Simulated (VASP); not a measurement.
# SnF4 (I4/mmm) in VASP: single point with PBEsol

Aim: the single point of SnF4 with PBEsol.

Everything below comes from runs of VASP 6.6.1. Logs are shortened: lines on timing, memory, paths and dates and some standing lists are left out, and cuts for length are marked.

## Step 1: The cell of the first run

Symmetry: I4/mmm, No. 139, tetragonal system. The conventional cell has a = 3.888 Å, b = 3.888 Å, c = 7.930 Å, α = 90.00°, β = 90.00°, γ = 90.00°. Sn (site symmetry 4/mmm) has 6 F at 1.88 to 1.94 Å within 2.5 Å. Within 2.5 Å of F (site symmetry 4mm) lie 1 Sn at 1.88 Å. Within 2.9 Å of F (site symmetry mmm) lie 2 Sn at 1.94 Å and 12 F at 2.70 to 2.85 Å.

## Step 2: Single point, PBEsol (strain -0.040 along x and y, +0.000 along z)

The input, INCAR:

```
PREC = Accurate
ENCUT = 1350
EDIFF = 1E-6
ISMEAR = 0
SIGMA = 0.05
LREAL = F
LASPH = T
NELM = 120
ALGO = Normal
ISIF = 2
LWAVE = F
LCHARG = F
GGA = PS
NBANDS = 29
GGA_COMPAT = F
```

The input, KPOINTS:

```
regular mesh
0
Gamma
  8 8 8
```

The input, POSCAR:

```
SnF4
1.0
   -1.9440000000      1.9440000000      3.9650000000
    1.9440000000     -1.9440000000      3.9650000000
    1.9440000000      1.9440000000     -3.9650000000
Sn F
1 4
Direct
    0.0000000000      0.0000000000      0.0000000000
    0.2370000000      0.2370000000      0.0000000000
    0.7630000000      0.7630000000      0.0000000000
    0.5000000000      0.0000000000      0.5000000000
    0.0000000000      0.5000000000      0.5000000000
```

Potentials or basis: VASP PAW PBE potentials, release 64 (Sn_d, F_h).

Started as:

```bash
cat potpaw_PBE.64/Sn_d/POTCAR potpaw_PBE.64/F_h/POTCAR > POTCAR
mpirun -np 1 vasp_std > vasp.out
```

OUTCAR:

```text
PREC = Accurate
   ENCUT = 1350
   EDIFF = 1E-6
   ISMEAR = 0
   LREAL = F
   LASPH = T
   NELM = 120
   ISIF = 2
   GGA = PS

 ion  position               nearest neighbor table
   1  0.000  0.000  0.000-   2 1.88   3 1.88   4 1.94   5 1.94   5 1.94   4 1.94
   2  0.237  0.237  0.000-   1 1.88
   3  0.763  0.763  0.000-   1 1.88
   4  0.500  0.000  0.500-   1 1.94   1 1.94
   5  0.000  0.500  0.500-   1 1.94   1 1.94

  LATTYP: Found a body centered tetragonal cell.
 ALAT       =     3.8880000000
 C/A-ratio  =     2.0396090535

  Lattice vectors:

 A1 = (  -1.9440000000,   1.9440000000,   3.9650000000)
 A2 = (   1.9440000000,  -1.9440000000,   3.9650000000)
 A3 = (   1.9440000000,   1.9440000000,  -3.9650000000)

Analysis of symmetry for initial positions (statically):
=====================================================================
 Subroutine PRICEL returns:
 Original cell was already a primitive cell.

 Routine SETGRP: Setting up the symmetry group for a
 body centered tetragonal supercell.

 Subroutine GETGRP returns: Found 16 space group operations
 (whereof 16 operations were pure point group operations)
 out of a pool of 16 trial point group operations.

The static configuration has the point symmetry D_4h.

Analysis of symmetry for dynamics (positions and initial velocities):
=====================================================================
 Subroutine PRICEL returns:
 Original cell was already a primitive cell.

 Routine SETGRP: Setting up the symmetry group for a
 body centered tetragonal supercell.

 Subroutine GETGRP returns: Found 16 space group operations
 (whereof 16 operations were pure point group operations)
 out of a pool of 16 trial point group operations.

The dynamic configuration has the point symmetry D_4h.

 Subroutine INISYM returns: Found 16 space group operations
 (whereof 16 operations are pure point group operations),
 and found     1 'primitive' translations

----------------------------------------------------------------------------------------

                                     Primitive cell

  volume of cell :      59.9371

  direct lattice vectors                    reciprocal lattice vectors
    -1.944000000  1.944000000  3.965000000     0.000000000  0.257201646  0.126103405
     1.944000000 -1.944000000  3.965000000     0.257201646  0.000000000  0.126103405
     1.944000000  1.944000000 -3.965000000     0.257201646  0.257201646  0.000000000

  length of vectors
     4.824883107  4.824883107  4.824883107     0.286452012  0.286452012  0.363738056

  position of ions in fractional coordinates (direct lattice)
     0.000000000  0.000000000  0.000000000
     0.237000000  0.237000000  0.000000000
     0.763000000  0.763000000  0.000000000
     0.500000000  0.000000000  0.500000000
     0.000000000  0.500000000  0.500000000

  ion indices of the primitive-cell ions
   primitive index   ion index
                 1           1
                 2           2
                 3           3
                 4           4
                 5           5

----------------------------------------------------------------------------------------

 KPOINTS: regular mesh

Automatic generation of k-mesh.
 Grid dimensions read from file:
 generate k-points for:    8    8    8

 Generating k-lattice:

  Cartesian coordinates                     Fractional coordinates (reciprocal lattice)
     0.000000000  0.032150206  0.015762926     0.125000000  0.000000000  0.000000000
     0.032150206  0.000000000  0.015762926     0.000000000  0.125000000  0.000000000
     0.032150206  0.032150206  0.000000000     0.000000000  0.000000000  0.125000000

  Length of vectors
     0.035806502  0.035806502  0.045467257

  Shift w.r.t. Gamma in fractional coordinates (k-lattice)
     0.000000000  0.000000000  0.000000000

 Subroutine IBZKPT returns following result:
 ===========================================

 Found     59 irreducible k-points:

 Following reciprocal coordinates:
            Coordinates               Weight
  0.000000  0.000000  0.000000      1.000000
  0.125000 -0.000000  0.000000      8.000000
  0.250000 -0.000000  0.000000      8.000000
  0.375000 -0.000000  0.000000      8.000000
  0.500000 -0.000000  0.000000      4.000000
  0.125000  0.125000  0.000000      8.000000
[... 16 lines left out ...]
  0.250000  0.125000  0.125000     16.000000
  0.375000  0.125000  0.125000      8.000000
 [... further k-points ...]
   k-points           NKPTS =     59   k-points in BZ     NKDIM =     59   number of bands    NBANDS=     29
   number of dos      NEDOS =    301   number of ions     NIONS =      5
   total plane-waves  NPLWV = 216000
   dimension x,y,z NGX =    60 NGY =   60 NGZ =   60
   dimension x,y,z NGXF=   120 NGYF=  120 NGZF=  120
   ions per type =               1   4
   NGX,Y,Z   is equivalent  to a cutoff of  20.67, 20.67, 20.67 a.u.
   NGXF,Y,Z  is equivalent  to a cutoff of  41.35, 41.35, 41.35 a.u.
 SYSTEM =  unknown system
   PREC   = accura    normal or accurate (medium, high low for compatibility)
   ISTART =      0    job   : 0-new  1-cont  2-samecut
   ICHARG =      2    charge: 1-file 2-atom 10-const
   ISPIN  =      1    spin polarized calculation?
   LNONCOLLINEAR =      F non collinear calculations
   LSORBIT =      F    spin-orbit coupling
   LASPH  =      T    aspherical Exc in radial PAW
   ENCUT  = 1350.0 eV  99.22 Ry    9.96 a.u.  14.45 14.45 14.45*2*pi/ulx,y,z
   NELM   =    120;   NELMIN=  2; NELMDL= -5     # of ELM steps
   EDIFF  = 0.1E-05   stopping-criterion for ELM
   LREAL  =      F    real-space projection
   EDIFFG = 0.1E-04   stopping-criterion for IOM
   NSW    =      0    number of steps for IOM
   IBRION =     -1    ionic relax: 0-MD 1-quasi-New 2-CG
   NFREE  =      0    steps in history (QN), initial steepest desc. (CG)
   ISIF   =      2    stress and relaxation
   ISYM   =      2    0-nonsym 1-usesym 2-fastsym
   POTIM  = 0.5000    time-step for ionic-motion
   TEBEG  =    0.0;   TEEND  =   0.0 temperature during run
   PSTRESS=    0.0 pullay stress
   NELECT =      42.0000    total number of electrons
   NUPDOWN=      -1.0000    fix difference up-down
   EMIN   =  10.00;   EMAX   =-10.00  energy-range for DOS
   EFERMI =   0.00;   METHOD = LEGACY
   ISMEAR =     0;   SIGMA  =   0.05  broadening in eV -4-tet -1-fermi 0-gaus
   EFERMI_NEDOS =   21; number of points for ismear=-14 and -15
   IALGO  =     38    algorithm
   IMIX   =      4    mixing-type and parameters
     AMIX     =   0.40;   BMIX     =  1.00
     AMIX_MAG =   1.60;   BMIX_MAG =  1.00
  volume/ion in A,a.u.               =      11.99        80.90
  Fermi-wavevector in a.u.,A,eV,Ry     =   1.454095  2.747841 28.768042  2.114391
  Thomas-Fermi vector in A             =   2.571285
   LORBIT       =      0    0 simple, 1 ext, 2 COOP (PROOUT), +10 PAW based schemes
   GGA     = PS    functional components
   LHFCALC =     F    Hartree Fock is set to
   AEXX    =    0.0000 exact exchange contribution
   IVDW    =     0    specifies the selected vdW correction
   LEPSILON=     F    determine dielectric tensor
   LRPA    =     F    only Hartree local field effects (RPA)
 non-spin polarized calculation
 Gauss-broadening in eV      SIGMA  =   0.05
  energy-cutoff  :     1350.00
  volume of cell :       59.94
 maximum number of plane-waves:      6782
 NGX is ok and might be reduce to    60
   NGX = 29   NGY = 29   NGZ = 29

 number of electron      41.9999999 magnetization

 Free energy of the ion-electron system (eV)
  ---------------------------------------------------
  ext. energy  EPLUGINS =         0.00000000
  ---------------------------------------------------
  free energy    TOTEN  =       -23.48515418 eV

  energy without entropy =      -23.48515418  energy(sigma->0) =      -23.48515418

 E-fermi :   1.9367     XC(G=0): -10.4024

 val. band max:        1.6282281510   @ k =   0.5000   0.5000   0.0000
 cond. band min:       5.2807116485   @ k =   0.0000   0.0000   0.0000
 fundamental gap:      3.6524834975
 Fermi energy:         1.9366527708

 k-point     1 :       0.0000    0.0000    0.0000
  band No.  band energies     occupation
      1     -21.7952      2.00000
      2     -21.7546      2.00000
      3     -20.0265      2.00000
      4     -18.2598      2.00000
      5     -17.5409      2.00000
      6     -17.3727      2.00000
[... 21 lines left out ...]
     28      17.6705      0.00000
     29      18.2183      0.00000

 k-point     2 :       0.1250   -0.0000    0.0000
  band No.  band energies     occupation
      1     -21.7786      2.00000
      2     -21.6665      2.00000
      3     -20.0071      2.00000
      4     -18.2904      2.00000
      5     -17.5462      2.00000
      6     -17.3775      2.00000
[... 21 lines left out ...]
     28      17.5333      0.00000
     29      18.2570      0.00000

 k-point     3 :       0.2500   -0.0000    0.0000
  band No.  band energies     occupation
      1     -21.7725      2.00000
      2     -21.3889      2.00000
      3     -19.9586      2.00000
      4     -18.3677      2.00000
      5     -17.5587      2.00000
      6     -17.3895      2.00000
[... 21 lines left out ...]
     28      17.5504      0.00000
     29      18.3644      0.00000

 k-point     4 :       0.3750   -0.0000    0.0000
  band No.  band energies     occupation
      1     -21.7688      2.00000
      2     -21.0434      2.00000
      3     -19.9106      2.00000
      4     -18.4512      2.00000
      5     -17.5711      2.00000
      6     -17.4026      2.00000
[... 597 lines left out ...]
     28      17.4020      0.00000
     29      18.1181      0.00000

 k-point    23 :       0.2500    0.1250    0.1250
  band No.  band energies     occupation
      1     -21.3861      2.00000
      2     -21.0360      2.00000
      3     -19.9061      2.00000
      4     -18.4598      2.00000
      5     -17.5891      2.00000
      6     -17.4118      2.00000
[... 21 lines left out ...]
     28      17.5479      0.00000
     29      18.3604      0.00000

 k-point    24 :       0.3750    0.1250    0.1250
  band No.  band energies     occupation
      1     -21.3838      2.00000
      2     -20.8596      2.00000
      3     -19.8970      2.00000
      4     -18.4857      2.00000
      5     -17.6361      2.00000
      6     -17.5941      2.00000
[... 21 lines left out ...]
     28      17.7788      0.00000
     29      18.4010      0.00000

 [... further k-points ...]
[... 5 lines left out ...]
  --------------------------------------------------------------------------------------
  -------------------------------------------------------------------------------------
  Total        8.1181408      8.1181408      2.6765387      0.0000000     -0.0000000      0.0000000
  in kB      217.0058573    217.0058573     71.5465026      0.0000000     -0.0000000      0.0000000
  external PRESSURE =     168.5194057 kB  Pullay stress =       0.0000000 kB

 VOLUME and BASIS-vectors are now :
 -----------------------------------------------------------------------------
  energy-cutoff  :     1350.00
  volume of cell :       59.94
      direct lattice vectors                 reciprocal lattice vectors
    -1.944000000  1.944000000  3.965000000     0.000000000  0.257201646  0.126103405
     1.944000000 -1.944000000  3.965000000     0.257201646  0.000000000  0.126103405
     1.944000000  1.944000000 -3.965000000     0.257201646  0.257201646  0.000000000

 POSITION                                       TOTAL-FORCE (eV/Angst)
 -----------------------------------------------------------------------------------
      0.00000      0.00000      0.00000         0.000000      0.000000      0.000000
      0.00000      0.00000      1.87941        -0.000000     -0.000000      0.697009
      0.00000      0.00000      6.05059         0.000000      0.000000     -0.697009
      0.00000      1.94400      0.00000         0.000000      0.000000      0.000000
      1.94400      0.00000      0.00000         0.000000      0.000000      0.000000
 -----------------------------------------------------------------------------------
    total drift:                                0.000000      0.000000     -0.000000

  FREE ENERGIE OF THE ION-ELECTRON SYSTEM (eV)
  ---------------------------------------------------
  free  energy   TOTEN  =       -23.4851541845 eV

  energy  without entropy=      -23.4851541845  energy(sigma->0) =      -23.48515418
```

Wall time 6.9 min (1 thread of Intel Xeon 6975P-C (Granite Rapids), shared host); peak memory 0.7 GiB.

What came out:

```yaml
Free_energy: -23.4852 eV
Pressure: 16.9 GPa
Largest_force: 0.697 eV/Å
Band_gap_on_the_k_mesh: 3.65 eV (least direct gap 3.94 eV)
```

Forces on the atoms (eV/Å):
```
Sn   0.000  0.000  0.000
F    0.000  0.000  0.697
F    0.000  0.000 -0.697
F    0.000  0.000  0.000
F    0.000  0.000  0.000
```

Caveat: the cell differs from its parent crystal (strain -0.040 along x and y, +0.000 along z); the stress differs along the axes, from 7 to 22 GPa; the PAW data sets were made with another functional, which shifts forces and pressure a little; spin-orbit coupling is left out, which moves the levels of the heavy elements.
